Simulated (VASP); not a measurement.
# LiHf32Si32O128 (a cell with a defect) in VASP: a series of runs

The runs below take LiHf32Si32O128 (a cell with a defect) through single point, with PBE.

Everything below comes from runs of VASP 6.6.1. Logs are shortened: lines on timing, memory, paths and dates and some standing lists are left out, and cuts for length are marked.

## Step 1: The cell of the first run

The cell holds a defect, 193 atoms: a = 13.293 Å, b = 13.293 Å, c = 12.029 Å, α = 90.00°, β = 90.00°, γ = 90.00°.

## Step 2: Single point, PBE

The input, INCAR:

```
SYSTEM = LiHf32Si32O128
ALGO = Normal
EDIFF = 1E-7
ENCUT = 520
GGA = PE
ISIF = 2
ISMEAR = -1
LASPH = .TRUE.
LCHARG = .TRUE.
LELF = .TRUE.
LREAL = Auto
LUSENCCL = .FALSE.
LVHAR = .TRUE.
LWAVE = .FALSE.
NBANDS = 712
NELECT = 1218.0
NELM = 100
PREC = Accurate
SIGMA = 0.01
```

The input, KPOINTS:

```
k-points
0
G
  1 1 1
  0 0 0
```

The input, POSCAR:

```
LiHf32Si32O128
1.0
   13.2930558500      0.0000000000      0.0000000000
    0.0000000000     13.2930558500      0.0000000000
    0.0000000000      0.0000000000     12.0294699300
Hf Si O Li
32 32 128 1
Direct
    0.0000458249      0.0001586606      0.0000568723
    0.2500089208      0.2498992160      0.2496609665
   -0.0000722164      0.2498019454      0.1247909104
    0.2502411629      0.0004326574      0.3747622124
    0.0002599739      0.0017267693      0.4987488068
    0.2498959194      0.2500194833      0.7498792587
[... 185 lines left out ...]
    0.8432799694      0.7483544929      0.5891286834
    0.8664467484      0.6167373425      0.6252960090
```

Potentials or basis: VASP PAW PBE potentials, release 64 (Hf_pv, Si, O, Li_sv).

Command:

```bash
> cat potpaw_PBE.64/Hf_pv/POTCAR potpaw_PBE.64/Si/POTCAR potpaw_PBE.64/O/POTCAR potpaw_PBE.64/Li_sv/POTCAR > POTCAR
> mpirun -np 1 vasp_gam > vasp.out
```

OUTCAR:

```text
SYSTEM = LiHf32Si32O128
   EDIFF = 1E-7
   ENCUT = 520
   GGA = PE
   ISIF = 2
   ISMEAR = -1
   LASPH = .TRUE.
   LREAL = Auto
   NELECT = 1218.0
   NELM = 100
   PREC = Accurate

 ion  position               nearest neighbor table
   1  0.000  0.000  0.000-  69 2.14  93 2.14 132 2.14 123 2.14  71 2.27  95 2.27  97 2.28 154 2.28
                            39 3.00  35 3.00   3 3.64  11 3.65  24 3.65   8 3.65
   2  0.250  0.250  0.250-  76 2.14  70 2.14  67 2.14  78 2.14  80 2.27  66 2.28  73 2.28  72 2.28
                            36 3.01  40 3.01  19 3.64   4 3.64  12 3.64   3 3.65
   3  1.000  0.250  0.125-  73 2.14  71 2.14 144 2.14  65 2.14  93 2.27  67 2.27 134 2.28  91 2.28
                            33 3.00  37 3.00   1 3.64   9 3.65   2 3.65  18 3.65
   4  0.250  0.000  0.375-  74 2.14  66 2.14 104 2.14  79 2.14  76 2.27  84 2.28 110 2.28  85 2.28
                            34 3.01  38 3.01   2 3.64   5 3.64  21 3.64  10 3.65
   5  0.000  0.002  0.499-  77 2.12  85 2.14 148 2.14 107 2.15  79 2.26 138 2.27  87 2.29 113 2.29
                            35 3.00  39 3.03  15 3.58   7 3.64   4 3.64  20 3.65
   6  0.250  0.250  0.750-  86 2.14  92 2.14  83 2.14  94 2.14  96 2.27  82 2.27  88 2.28  89 2.28
                            36 3.01  40 3.01  23 3.64   8 3.64   7 3.64  16 3.65
   7  1.000  0.250  0.625-  87 2.12  89 2.14 160 2.14  81 2.15  83 2.27 150 2.28  77 2.28  75 2.29
                            37 3.00  33 3.02  13 3.63   5 3.64   6 3.64  22 3.66
   8  0.250  0.000  0.875-  82 2.14  90 2.14  95 2.14 120 2.14  68 2.27  92 2.28  69 2.28 126 2.28
                            34 3.01  38 3.01  17 3.64  14 3.64   6 3.64   1 3.65
   9  0.000  0.500  0.000- 101 2.13  91 2.13 125 2.14 164 2.14  65 2.27 103 2.27 127 2.28 186 2.31
                            43 3.00  47 3.01  11 3.65   3 3.65  32 3.65  16 3.65
  10  0.250  0.750  0.250- 110 2.14 102 2.14 108 2.14  99 2.14 112 2.27 104 2.27 105 2.28  98 2.28
                            48 3.00  44 3.00  27 3.64  11 3.65  12 3.65   4 3.65
  11  1.000  0.750  0.125-  97 2.13 105 2.13 176 2.14 103 2.14 123 2.28  99 2.28 125 2.29 166 2.29
                            45 3.01  41 3.01  26 3.65   9 3.65  10 3.65   1 3.65
  12  0.250  0.500  0.374- 106 2.13  72 2.13  98 2.14 111 2.15  78 2.26 108 2.27 116 2.28 117 2.29
                            42 3.00  46 3.02  13 3.61  29 3.62   2 3.64  10 3.65
  13  0.003  0.497  0.497- 117 2.10  75 2.10 109 2.17 180 2.22 111 2.23 170 2.26  81 2.26 119 2.35
                           193 2.86  43 2.98  47 3.05  12 3.61   7 3.63  28 3.70  15 3.79
  14  0.252  0.750  0.751- 118 2.12 126 2.14 124 2.14 115 2.15 120 2.26 114 2.27 128 2.29 121 2.29
                            44 3.00  48 3.03  15 3.58  31 3.64   8 3.64  16 3.65
  15  0.007  0.758  0.625- 113 2.07 121 2.07 107 2.22 115 2.22 192 2.23 119 2.23 109 2.32 182 2.32
                           193 2.65  41 3.00  45 3.00  14 3.58   5 3.58  13 3.79  30 3.79
[... 179 lines left out ...]
 178  0.750  0.658  0.908-  60 1.64  32 2.15  30 2.26
 179  0.592  0.750  0.785-  61 1.64  30 2.10  31 2.29
 180  0.841  0.501  0.539-  62 1.66 193 1.88  13 2.22  28 2.35
 181  0.655  0.496  0.532-  62 1.61  29 2.13  28 2.28
 182  0.908  0.749  0.782-  45 1.64  30 2.17  15 2.32
 183  0.500  0.592  0.659-  63 1.64  31 2.14  29 2.28
 184  0.750  0.842  0.910-  60 1.64  24 2.15  30 2.23
 185  0.659  0.752  0.592-  64 1.64  31 2.15  30 2.26
 186  0.907  0.499  0.839-  47 1.64  32 2.14   9 2.31
 187  0.500  0.842  0.966-  61 1.63  17 2.14  27 2.27
 188  0.751  0.591  0.710-  62 1.66 193 1.88  30 2.22  32 2.34
 189  0.500  0.658  0.966-  61 1.63  25 2.14  27 2.28
 190  0.751  0.908  0.715-  54 1.64  30 2.10  24 2.29
 191  0.593  0.501  0.840-  63 1.64  32 2.13  25 2.29
 192  0.843  0.748  0.589-  64 1.66 193 1.83  15 2.23  30 2.35
 193  0.866  0.617  0.625- 119 1.83 192 1.83 188 1.88 180 1.88  62 2.32  15 2.65  47 2.81  64 2.82
                            30 2.86  13 2.86

  LATTYP: Found a simple tetragonal cell.
 ALAT       =    13.2930558500
 C/A-ratio  =     0.9049439095

  Lattice vectors:

 A1 = (  13.2930558500,   0.0000000000,   0.0000000000)
 A2 = (   0.0000000000,  13.2930558500,   0.0000000000)
 A3 = (   0.0000000000,   0.0000000000,  12.0294699300)

Analysis of symmetry for initial positions (statically):
=====================================================================
 Subroutine PRICEL returns:
 Original cell was already a primitive cell.

 Routine SETGRP: Setting up the symmetry group for a
 simple tetragonal supercell.

 Subroutine GETGRP returns: Found  1 space group operations
 (whereof  1 operations were pure point group operations)
 out of a pool of 16 trial point group operations.

The static configuration has the point symmetry C_1 .

Analysis of symmetry for dynamics (positions and initial velocities):
=====================================================================
 Subroutine PRICEL returns:
 Original cell was already a primitive cell.

 Routine SETGRP: Setting up the symmetry group for a
 simple tetragonal supercell.

 Subroutine GETGRP returns: Found  1 space group operations
 (whereof  1 operations were pure point group operations)
 out of a pool of 16 trial point group operations.

The dynamic configuration has the point symmetry C_1 .

 Subroutine INISYM returns: Found  1 space group operations
 (whereof  1 operations are pure point group operations),
 and found     1 'primitive' translations

----------------------------------------------------------------------------------------

                                     Primitive cell

  volume of cell :    2125.6715

  direct lattice vectors                    reciprocal lattice vectors
    13.293055850  0.000000000  0.000000000     0.075227247  0.000000000  0.000000000
     0.000000000 13.293055850  0.000000000     0.000000000  0.075227247  0.000000000
     0.000000000  0.000000000 12.029469930     0.000000000  0.000000000  0.083129182

  length of vectors
    13.293055850 13.293055850 12.029469930     0.075227247  0.075227247  0.083129182

  position of ions in fractional coordinates (direct lattice)
     0.000045825  0.000158661  0.000056872
     0.250008921  0.249899216  0.249660967
     0.999927784  0.249801945  0.124790910
     0.250241163  0.000432657  0.374762212
     0.000259974  0.001726769  0.498748807
     0.249895919  0.250019483  0.749879259
[... 117 lines left out ...]
     0.249490026  0.592777910  0.715138398
     0.999745331  0.657613893  0.964432850
   k-points           NKPTS =      1   k-points in BZ     NKDIM =      1   number of bands    NBANDS=    712
   number of dos      NEDOS =    301   number of ions     NIONS =    193
   total plane-waves  NPLWV = 900000
   dimension x,y,z NGX =   100 NGY =  100 NGZ =   90
   dimension x,y,z NGXF=   200 NGYF=  200 NGZF=  180
   ions per type =              32  32 128   1
   NGX,Y,Z   is equivalent  to a cutoff of  12.51, 12.51, 12.44 a.u.
   NGXF,Y,Z  is equivalent  to a cutoff of  25.01, 25.01, 24.88 a.u.
 SYSTEM =  LiHf32Si32O128
   PREC   = accura    normal or accurate (medium, high low for compatibility)
   ISTART =      0    job   : 0-new  1-cont  2-samecut
   ICHARG =      2    charge: 1-file 2-atom 10-const
   ISPIN  =      1    spin polarized calculation?
   LNONCOLLINEAR =      F non collinear calculations
   LSORBIT =      F    spin-orbit coupling
   LASPH  =      T    aspherical Exc in radial PAW
   ENCUT  =  520.0 eV  38.22 Ry    6.18 a.u.  24.72 24.72 22.37*2*pi/ulx,y,z
   NELM   =    100;   NELMIN=  2; NELMDL= -5     # of ELM steps
   EDIFF  = 0.1E-06   stopping-criterion for ELM
   LREAL  =      T    real-space projection
   EDIFFG = 0.1E-05   stopping-criterion for IOM
   NSW    =      0    number of steps for IOM
   IBRION =     -1    ionic relax: 0-MD 1-quasi-New 2-CG
   NFREE  =      0    steps in history (QN), initial steepest desc. (CG)
   ISIF   =      2    stress and relaxation
   ISYM   =      2    0-nonsym 1-usesym 2-fastsym
   POTIM  = 0.5000    time-step for ionic-motion
   TEBEG  =    0.0;   TEEND  =   0.0 temperature during run
   PSTRESS=    0.0 pullay stress
   NELECT =    1218.0000    total number of electrons
   NUPDOWN=      -1.0000    fix difference up-down
   EMIN   =  10.00;   EMAX   =-10.00  energy-range for DOS
   EFERMI =   0.00;   METHOD = LEGACY
   ISMEAR =    -1;   SIGMA  =   0.01  broadening in eV -4-tet -1-fermi 0-gaus
   EFERMI_NEDOS =   21; number of points for ismear=-14 and -15
   IALGO  =     38    algorithm
   IMIX   =      4    mixing-type and parameters
     AMIX     =   0.40;   BMIX     =  1.00
     AMIX_MAG =   1.60;   BMIX_MAG =  1.00
  volume/ion in A,a.u.               =      11.01        74.33
  Fermi-wavevector in a.u.,A,eV,Ry     =   1.359748  2.569552 25.156024  1.848916
  Thomas-Fermi vector in A             =   2.486470
   LORBIT       =      0    0 simple, 1 ext, 2 COOP (PROOUT), +10 PAW based schemes
   GGA     = PE    functional components
   LHFCALC =     F    Hartree Fock is set to
   AEXX    =    0.0000 exact exchange contribution
   IVDW    =     0    specifies the selected vdW correction
   LEPSILON=     F    determine dielectric tensor
   LRPA    =     F    only Hartree local field effects (RPA)
 non-spin polarized calculation
  energy-cutoff  :      520.00
  volume of cell :     2125.67
 maximum number of plane-waves:     28633
 NGX is ok and might be reduce to    98
   NGX = 49   NGY = 49   NGZ = 45

 number of electron    1217.9999839 magnetization

 Free energy of the ion-electron system (eV)
  ---------------------------------------------------
  ext. energy  EPLUGINS =         0.00000000
  ---------------------------------------------------
  free energy    TOTEN  =     -1746.55397634 eV

  energy without entropy =    -1746.55397634  energy(sigma->0) =    -1746.55397634

 E-fermi :   3.4206     XC(G=0): -10.9440

 val. band max:        3.0865858204   @ k =   0.0000   0.0000   0.0000
 cond. band min:       8.2110728276   @ k =   0.0000   0.0000   0.0000
 fundamental gap:      5.1244870072
 Fermi energy:         3.4206367157

 k-point     1 :       0.0000    0.0000    0.0000
  band No.  band energies     occupation
      1     -39.8837      2.00000
      2     -26.5775      2.00000
      3     -26.5373      2.00000
      4     -26.5206      2.00000
      5     -26.5124      2.00000
      6     -26.4962      2.00000
[... 613 lines left out ...]
    620       8.5796      0.00000
    621       8.5958      0.00000
 [bands above 621 left out]

------------------------ aborting loop because EDIFF is reached ----------------------------------------

  FORCE on cell =-STRESS in cart. coord.  units (eV):
  Direction    XX          YY          ZZ          XY          YZ          ZX
  --------------------------------------------------------------------------------------
  -------------------------------------------------------------------------------------
  Total      -27.7267858    -27.7480696    -24.0477856      0.6979221     -0.3131136      0.2892251
  in kB      -20.8984444    -20.9144866    -18.1254803      0.5260432     -0.2360023      0.2179969
  external PRESSURE =     -19.9794704 kB  Pullay stress =       0.0000000 kB

 VOLUME and BASIS-vectors are now :
 -----------------------------------------------------------------------------
  energy-cutoff  :      520.00
  volume of cell :     2125.67
      direct lattice vectors                 reciprocal lattice vectors
    13.293055850  0.000000000  0.000000000     0.075227247  0.000000000  0.000000000
     0.000000000 13.293055850  0.000000000     0.000000000  0.075227247  0.000000000
     0.000000000  0.000000000 12.029469930     0.000000000  0.000000000  0.083129182

 POSITION                                       TOTAL-FORCE (eV/Angst)
 -----------------------------------------------------------------------------------
      0.00061      0.00211      0.00068         0.004151     -0.001796      0.001160
      3.32338      3.32192      3.00329        -0.000126     -0.003776      0.000591
     13.29210      3.32063      1.50117         0.002278     -0.000882     -0.001305
      3.32647      0.00575      4.50819         0.003382     -0.002525      0.000261
      0.00346      0.02295      5.99968         0.006929      0.003693     -0.003332
      3.32188      3.32352      9.02065         0.001812     -0.002369      0.000652
[... 185 lines left out ...]
     11.20977      9.94792      7.08691         0.092481      0.026932      0.101015
     11.51773      8.19832      7.52198         0.016329      0.004879     -0.004053
 -----------------------------------------------------------------------------------
    total drift:                               -0.032258      0.017376      0.032885

  FREE ENERGIE OF THE ION-ELECTRON SYSTEM (eV)
  ---------------------------------------------------
  free  energy   TOTEN  =     -1746.5539763438 eV

  energy  without entropy=    -1746.5539763438  energy(sigma->0) =    -1746.55397634
```

Wall time 4.4 min (1 × NVIDIA H100 80GB with 1 thread of AMD EPYC 7R13 (Zen 3), shared host); peak memory 2.5 GiB.

Results:

* Free energy: -1746.5540 eV
* Largest force: 0.193 eV/Å

Caveat: the k points lie up to 0.52 Å⁻¹ apart; the cell carries a net charge on a neutralising background, which shifts energy and pressure; the cell is charged against a uniform background, so pressure and absolute levels hang on convention; the cutoff is under 1.25 times the usual one of these potentials, so pressure, stress and relaxed cells hold a basis-set (Pulay) error; spin-orbit coupling is left out, which moves the levels of the heavy elements.

## Step 3: Single point, PBE

The input, INCAR:

```
PREC = Accurate
ENCUT = 520
EDIFF = 1E-6
ISMEAR = -1
SIGMA = 0.01
LREAL = Auto
LASPH = T
NELM = 100
ALGO = Normal
ISIF = 2
LWAVE = F
LCHARG = T
GGA = PE
LELF = T
LVHAR = T
NBANDS = 712
NELECT = 1218.0
LUSENCCL = F
```

The input, KPOINTS:

```
Automatic mesh
0
Gamma
  1 1 1
```

The input, POSCAR:

```
LiHf32Si32O128
1.0
   13.2930558500      0.0000000000      0.0000000000
    0.0000000000     13.2930558500      0.0000000000
    0.0000000000      0.0000000000     12.0294699300
Hf Si O Li
32 32 128 1
Direct
   -0.0000092456      0.0005345882      0.0002120144
    0.2501357140      0.2498112719      0.2500041516
    0.0000557450      0.2495551187      0.1250073119
    0.2500656996      0.0001936230      0.3747475459
    0.0000601487      0.0005583550      0.4989684149
    0.2502470239      0.2497025069      0.7500045274
[... 185 lines left out ...]
    0.8421810382      0.7489579577      0.5924967979
    0.8832443073      0.6166292063      0.7498763270
```

Potentials or basis: VASP PAW PBE potentials, release 64 (Hf_pv, Si, O, Li_sv).

Command:

```bash
> cat potpaw_PBE.64/Hf_pv/POTCAR potpaw_PBE.64/Si/POTCAR potpaw_PBE.64/O/POTCAR potpaw_PBE.64/Li_sv/POTCAR > POTCAR
> mpirun -np 1 vasp_gam > vasp.out
```

It took 3.9 min on 1 × NVIDIA H100 80GB with 1 thread of AMD EPYC 7R13 (Zen 3), shared host; peak memory 2.5 GiB.

Results (log left out):

- Free energy: -1746.5542 eV
- Largest force: 0.190 eV/Å

Levels at points of the mesh, in eV from the Fermi level:
```tsv
k point	band 606	band 607	band 608	band 609	band 610	band 611	band 612	band 613
(0.00, 0.00, 0.00)	-0.54	-0.52	-0.51	-0.33	4.79	4.86	4.88	4.93
```

Caveat: the k points lie up to 0.52 Å⁻¹ apart; the cell carries a net charge on a neutralising background, which shifts energy and pressure; the cell is charged against a uniform background, so pressure and absolute levels hang on convention; the cutoff is under 1.25 times the usual one of these potentials, so pressure, stress and relaxed cells hold a basis-set (Pulay) error; spin-orbit coupling is left out, which moves the levels of the heavy elements.

## Step 4: Single point, PBE

The input, INCAR:

```
SYSTEM = LiHf32Si32O128
ALGO = Normal ; EDIFF = 1E-7
ENCUT = 520 ; GGA = PE
ISIF = 2 ; ISMEAR = -1
LASPH = .True. ; LCHARG = .False.
LREAL = Auto ; LUSENCCL = .False.
LWAVE = .False. ; NBANDS = 712
NELECT = 1218.0 ; NELM = 60
PREC = Accurate ; SIGMA = 0.01
```

The input, KPOINTS:

```
k-points
0
Gamma
  1 1 1
  0 0 0
```

The input, POSCAR:

```
LiHf32Si32O128
1.0
   13.2930558500      0.0000000000      0.0000000000
    0.0000000000     13.2930558500      0.0000000000
    0.0000000000      0.0000000000     12.0294699300
Hf Si O Li
32 32 128 1
Direct
    0.0000458134      0.0001586543      0.0000568604
    0.2500089549      0.2498991983      0.2496609591
   -0.0000722182      0.2498019295      0.1247908685
    0.2502411814      0.0004326319      0.3747622319
    0.0002599854      0.0017267662      0.4987488256
    0.2498958883      0.2500194867      0.7498792592
[... 185 lines left out ...]
    0.8432799897      0.7483544877      0.5891287015
    0.8664467471      0.6167373471      0.6252960474
```

Command:

```bash
> cat potpaw_PBE.64/Hf_pv/POTCAR potpaw_PBE.64/Si/POTCAR potpaw_PBE.64/O/POTCAR potpaw_PBE.64/Li_sv/POTCAR > POTCAR
> mpirun -np 1 vasp_gam > vasp.out
```

Run time: 3.8 min. Hardware: 1 × NVIDIA H100 80GB with 1 thread of AMD EPYC 7R13 (Zen 3), shared host; peak memory 2.5 GiB.

The run converged. Its results:

```
Free energy   : -1746.5540 eV
Largest force : 0.193 eV/Å
```

Levels at points of the mesh, in eV from the Fermi level:
| k point | band 605 | band 606 | band 607 | band 608 | band 609 | band 610 | band 611 | band 612 | band 613 | band 614 |
| --- | --- | --- | --- | --- | --- | --- | --- | --- | --- | --- |
| (0.00, 0.00, 0.00) | -0.54 | -0.54 | -0.52 | -0.51 | -0.33 | 4.79 | 4.86 | 4.88 | 4.92 | 4.94 |

Caveat: the k points lie up to 0.52 Å⁻¹ apart; the cell carries a net charge on a neutralising background, which shifts energy and pressure; the cell is charged against a uniform background, so pressure and absolute levels hang on convention; the cutoff is under 1.25 times the usual one of these potentials, so pressure, stress and relaxed cells hold a basis-set (Pulay) error; spin-orbit coupling is left out, which moves the levels of the heavy elements.

## Step 5: Single point, PBE

The input, INCAR:

```
ALGO = Normal ; EDIFF = 1E-6
ENCUT = 520 ; GGA = PE
ISIF = 2 ; ISMEAR = -1
LASPH = T ; LCHARG = F
LREAL = Auto ; LUSENCCL = F
LWAVE = F ; NBANDS = 712
NELECT = 1218.0 ; NELM = 60
PREC = Accurate ; SIGMA = 0.01
```

The input, KPOINTS:

```
k-points
0
Gamma
  1 1 1
```

The input, POSCAR:

```
LiHf32Si32O128
1.0
   13.2930558500      0.0000000000      0.0000000000
    0.0000000000     13.2930558500      0.0000000000
    0.0000000000      0.0000000000     12.0294699300
Hf Si O Li
32 32 128 1
Direct
   -0.0000829757      0.0005578100      0.0000775595
    0.2500619901      0.2498344276      0.2498696965
   -0.0000179793      0.2495782789      0.1248728339
    0.2499919535      0.0002168049      0.3746130982
   -0.0000135409      0.0005815818      0.4988339499
    0.2501733264      0.2497257243      0.7498700319
[... 185 lines left out ...]
    0.8421073473      0.7489811306      0.5923623436
    0.8831705917      0.6166524156      0.7497418467
```

Command:

```bash
> cat potpaw_PBE.64/Hf_pv/POTCAR potpaw_PBE.64/Si/POTCAR potpaw_PBE.64/O/POTCAR potpaw_PBE.64/Li_sv/POTCAR > POTCAR
> mpirun -np 1 vasp_gam > vasp.out
```

It took 4.4 min on 1 × NVIDIA H100 80GB with 1 thread of AMD EPYC 7R13 (Zen 3), shared host; peak memory 2.5 GiB.

It converged, with:

```yaml
Free_energy: -1746.5542 eV
Largest_force: 0.190 eV/Å
```

Levels at points of the mesh, in eV from the Fermi level:
```tsv
k point	band 605	band 606	band 607	band 608	band 609	band 610	band 611	band 612	band 613	band 614
(0.00, 0.00, 0.00)	-0.53	-0.53	-0.51	-0.51	-0.33	4.80	4.86	4.88	4.93	4.94
```

Caveat: the k points lie up to 0.52 Å⁻¹ apart; the cell carries a net charge on a neutralising background, which shifts energy and pressure; the cell is charged against a uniform background, so pressure and absolute levels hang on convention; the cutoff is under 1.25 times the usual one of these potentials, so pressure, stress and relaxed cells hold a basis-set (Pulay) error; spin-orbit coupling is left out, which moves the levels of the heavy elements.
